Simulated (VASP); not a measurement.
# ScAl₃, self-consistent run: which settings are enough?

ScAl₃, Pmm2 (no. 25), 4 atoms in the cell. LDA; PAW potentials Sc_sv, Al (LDA set). VASP 6.6.1. The cell is changed on purpose: last atom moved by 0.08 Å along z, cell strained by -1.0% along z.

Wanted: stress within 0.2 GPa.

What the run is for: stress; Accuracy asked: standard.

POSCAR:
```
ScAl3
1.0
    4.0878065700      0.0000000000      0.0000000000
    0.0000000000      4.0878065700      0.0000000000
    0.0000000000      0.0000000000      4.0469285043
Sc Al
1 3
Direct
    0.0000000000      0.0000000000      0.0000000000
    0.5000000000      0.5000000000      0.0000000000
    0.0000000000      0.5000000000      0.5000000000
    0.5000000000      0.0000000000      0.5195704000
```

The series start from Plane-wave cutoff (eV): 310; Smearing width (eV): 0.1; k-point mesh: 9 × 9 × 9; Precision mode (PREC): Accurate; Electronic threshold (eV): 1e-6; Bands in all (NBANDS): 22; Electronic algorithm: ALGO=Normal; Use of symmetry (ISYM): defaults; Density mixing: defaults. Each series keeps the choices made before it, and each single choice may use up half of a tolerance.

## Plane-wave cutoff (eV)

| Plane-wave cutoff (eV) | Stress, largest deviation (GPa) | SCF iterations | Time (s) |
|---|---|---|---|
| 190 | 5.51 | 13 | 16 |
| 240 | 0.28 | 13 | 20 |
| 280 | 0.21 | 13 | 25 |
| 310 | 0.23 | 13 | 29 |
| 360 | 0.13 | 13 | 51 |
| 420 | 0.04 | 13 | 61 |
| 500 | 0.02 | 13 | 88 |
| 620 (reference) | 0.00 | 13 | 111 |

Chosen: 420, the loosest value from which every tighter one stays within half of the tolerance.

## Smearing width (eV)

| Smearing width (eV) | Stress, largest deviation (GPa) | SCF iterations | Time (s) |
|---|---|---|---|
| 0.4 | 0.31 | 13 | 66 |
| 0.3 | 0.28 | 13 | 60 |
| 0.2 | 0.23 | 13 | 62 |
| 0.15 | 0.19 | 13 | 57 |
| 0.1 | 0.11 | 13 | 61 |
| 0.05 (reference) | 0.00 | 13 | 57 |

Chosen: 0.05; the next looser run is off by more than half of the tolerance, so convergence isn't shown beyond this value.

Width and k mesh depend on each other, and this series ran on another mesh than the final one.

## k-point mesh

| k-point mesh | Stress, largest deviation (GPa) | SCF iterations | Time (s) |
|---|---|---|---|
| 3 × 3 × 3 | 1.44 | 13 | 6.9 |
| 4 × 4 × 4 | 0.73 | 13 | 16 |
| 5 × 5 × 5 | 0.90 | 13 | 16 |
| 6 × 6 × 6 | 0.72 | 13 | 27 |
| 7 × 7 × 8 | 0.11 | 13 | 32 |
| 9 × 9 × 9 | 0.38 | 13 | 57 |
| 11 × 11 × 11 | 0.08 | 13 | 83 |
| 13 × 13 × 13 (reference) | 0.00 | 13 | 164 |

Chosen: 11 × 11 × 11.

## Precision mode (PREC)

| Precision mode (PREC) | Stress, largest deviation (GPa) | SCF iterations | Time (s) |
|---|---|---|---|
| SingleN | 0.02 | 13 | 55 |
| Normal | 0.00 | 13 | 56 |
| Single | 0.01 | 13 | 101 |
| Accurate (reference) | 0.00 | 13 | 83 |

Chosen: SingleN.

## Electronic threshold (eV)

| Electronic threshold (eV) | Stress, largest deviation (GPa) | SCF iterations | Time (s) |
|---|---|---|---|
| 0.001 | 0.81 | 9 | 51 |
| 0.0001 | 0.20 | 11 | 45 |
| 1e-5 | 0.02 | 13 | 54 |
| 1e-6 | 0.02 | 13 | 55 |
| 1e-7 | 0.00 | 15 | 68 |
| 1e-8 (reference) | 0.00 | 15 | 60 |

Chosen: 1e-5.

## Bands in all (NBANDS)

| Bands in all (NBANDS) | Stress, largest deviation (GPa) | SCF iterations | Time (s) |
|---|---|---|---|
| 11 | 0.11 | 11 | 25 |
| 12 | 0.12 | 11 | 30 |
| 14 | 0.07 | 11 | 31 |
| 16 | 0.13 | 11 | 37 |
| 22 | 0.00 | 13 | 54 |
| 34 (reference) | 0.00 | 13 | 80 |

Chosen: 22.

## Electronic algorithm

| Electronic algorithm | Stress, largest deviation (GPa) | SCF iterations | Time (s) |
|---|---|---|---|
| ALGO=Normal | 0.00 | 13 | 54 |
| ALGO=Fast | 0.06 | 13 | 57 |
| ALGO=VeryFast | no result | 120 | 309 |
| ALGO=All ISEARCH=1 | 0.04 | 19 | 57 |
| ALGO=All ISEARCH=0 | 0.04 | 19 | 60 |
| ALGO=Damped TIME=0.4 | 0.02 | 21 | 56 |
| ALGO=Damped TIME=0.1 | 0.03 | 39 | 110 |
| ALGO=Old Fast | 0.00 | 14 | 44 |

Chosen: ALGO=Normal; no other choice that stays within half of the tolerance saves 30 % of the time.

## Use of symmetry (ISYM)

| Use of symmetry (ISYM) | Stress, largest deviation (GPa) | SCF iterations | Time (s) |
|---|---|---|---|
| defaults | 0.00 | 13 | 54 |
| ISYM=1 | 0.00 | 13 | 51 |
| ISYM=0 | 0.00 | 13 | 152 |
| ISYM=-1 | 0.00 | 13 | 300 |

Chosen: defaults.

## Density mixing

| Density mixing | Stress, largest deviation (GPa) | SCF iterations | Time (s) |
|---|---|---|---|
| defaults | 0.00 | 13 | 54 |
| AMIX=0.1 | 0.05 | 16 | 58 |
| MAXMIX=-10 | 0.00 | 13 | 51 |
| MIXPRE=2 | 0.00 | 13 | 49 |
| AMIX=0.4 IMIX=1 | 0.02 | 16 | 55 |
| AMIX=0.4 AMIN=0.6 IMIX=2 | 0.15 | 24 | 105 |
| MIXPRE=0 | 0.02 | 12 | 48 |

Chosen: defaults.

These runs stop at the threshold chosen above (1e-5). Converged results don't depend on this setting, so the differences show how far that threshold leaves a run from self-consistency.

## All choices together

| Input | Stress, largest deviation (GPa) | Time (s) |
|---|---|---|
| the program's defaults (naive) | 1.00 | 2.3 |
| chosen settings | 0.13 | 54 |
| reference settings throughout | 0.00 | 459 |

The chosen settings stay within the tolerance of the reference run, but the reference itself isn't shown to be converged in: Smearing width (eV).

Values of the reference run: Stress: -3.01, 0, 0, 0, -3.073, 0, 0, 0, -1.48 GPa.

## The input

INCAR:
```
ALGO = Normal
EDIFF = 1E-5
ENCUT = 420
GGA = CA
GGA_COMPAT = False
ISIF = 2
ISMEAR = 1
KPAR = 2
LASPH = True
LCHARG = False
LREAL = False
LWAVE = False
NBANDS = 22
NELM = 120
PREC = SingleN
SIGMA = 0.05
```

KPOINTS:
```
Automatic mesh
0
Gamma
  11 11 11
  0 0 0
```

Commands:
```
cat potpaw_LDA.64/Sc_sv/POTCAR potpaw_LDA.64/Al/POTCAR > POTCAR
mpirun -np 2 vasp_std > vasp.out
```

The chosen input took VASP 6.6.1 54 s on 2 cores (Intel Xeon Platinum 8259CL @ 2.50GHz (Skylake/Cascade Lake)), a shared host.

## An input that fails: damping step far too long, with further changes

The electronic loop stops at its limit of 86 steps.

Changes against the starting input:
```
- ALGO = Normal
- NELM = 120
+ ALGO = Damped
+ NELM = 86
+ TIME = 2.0
```
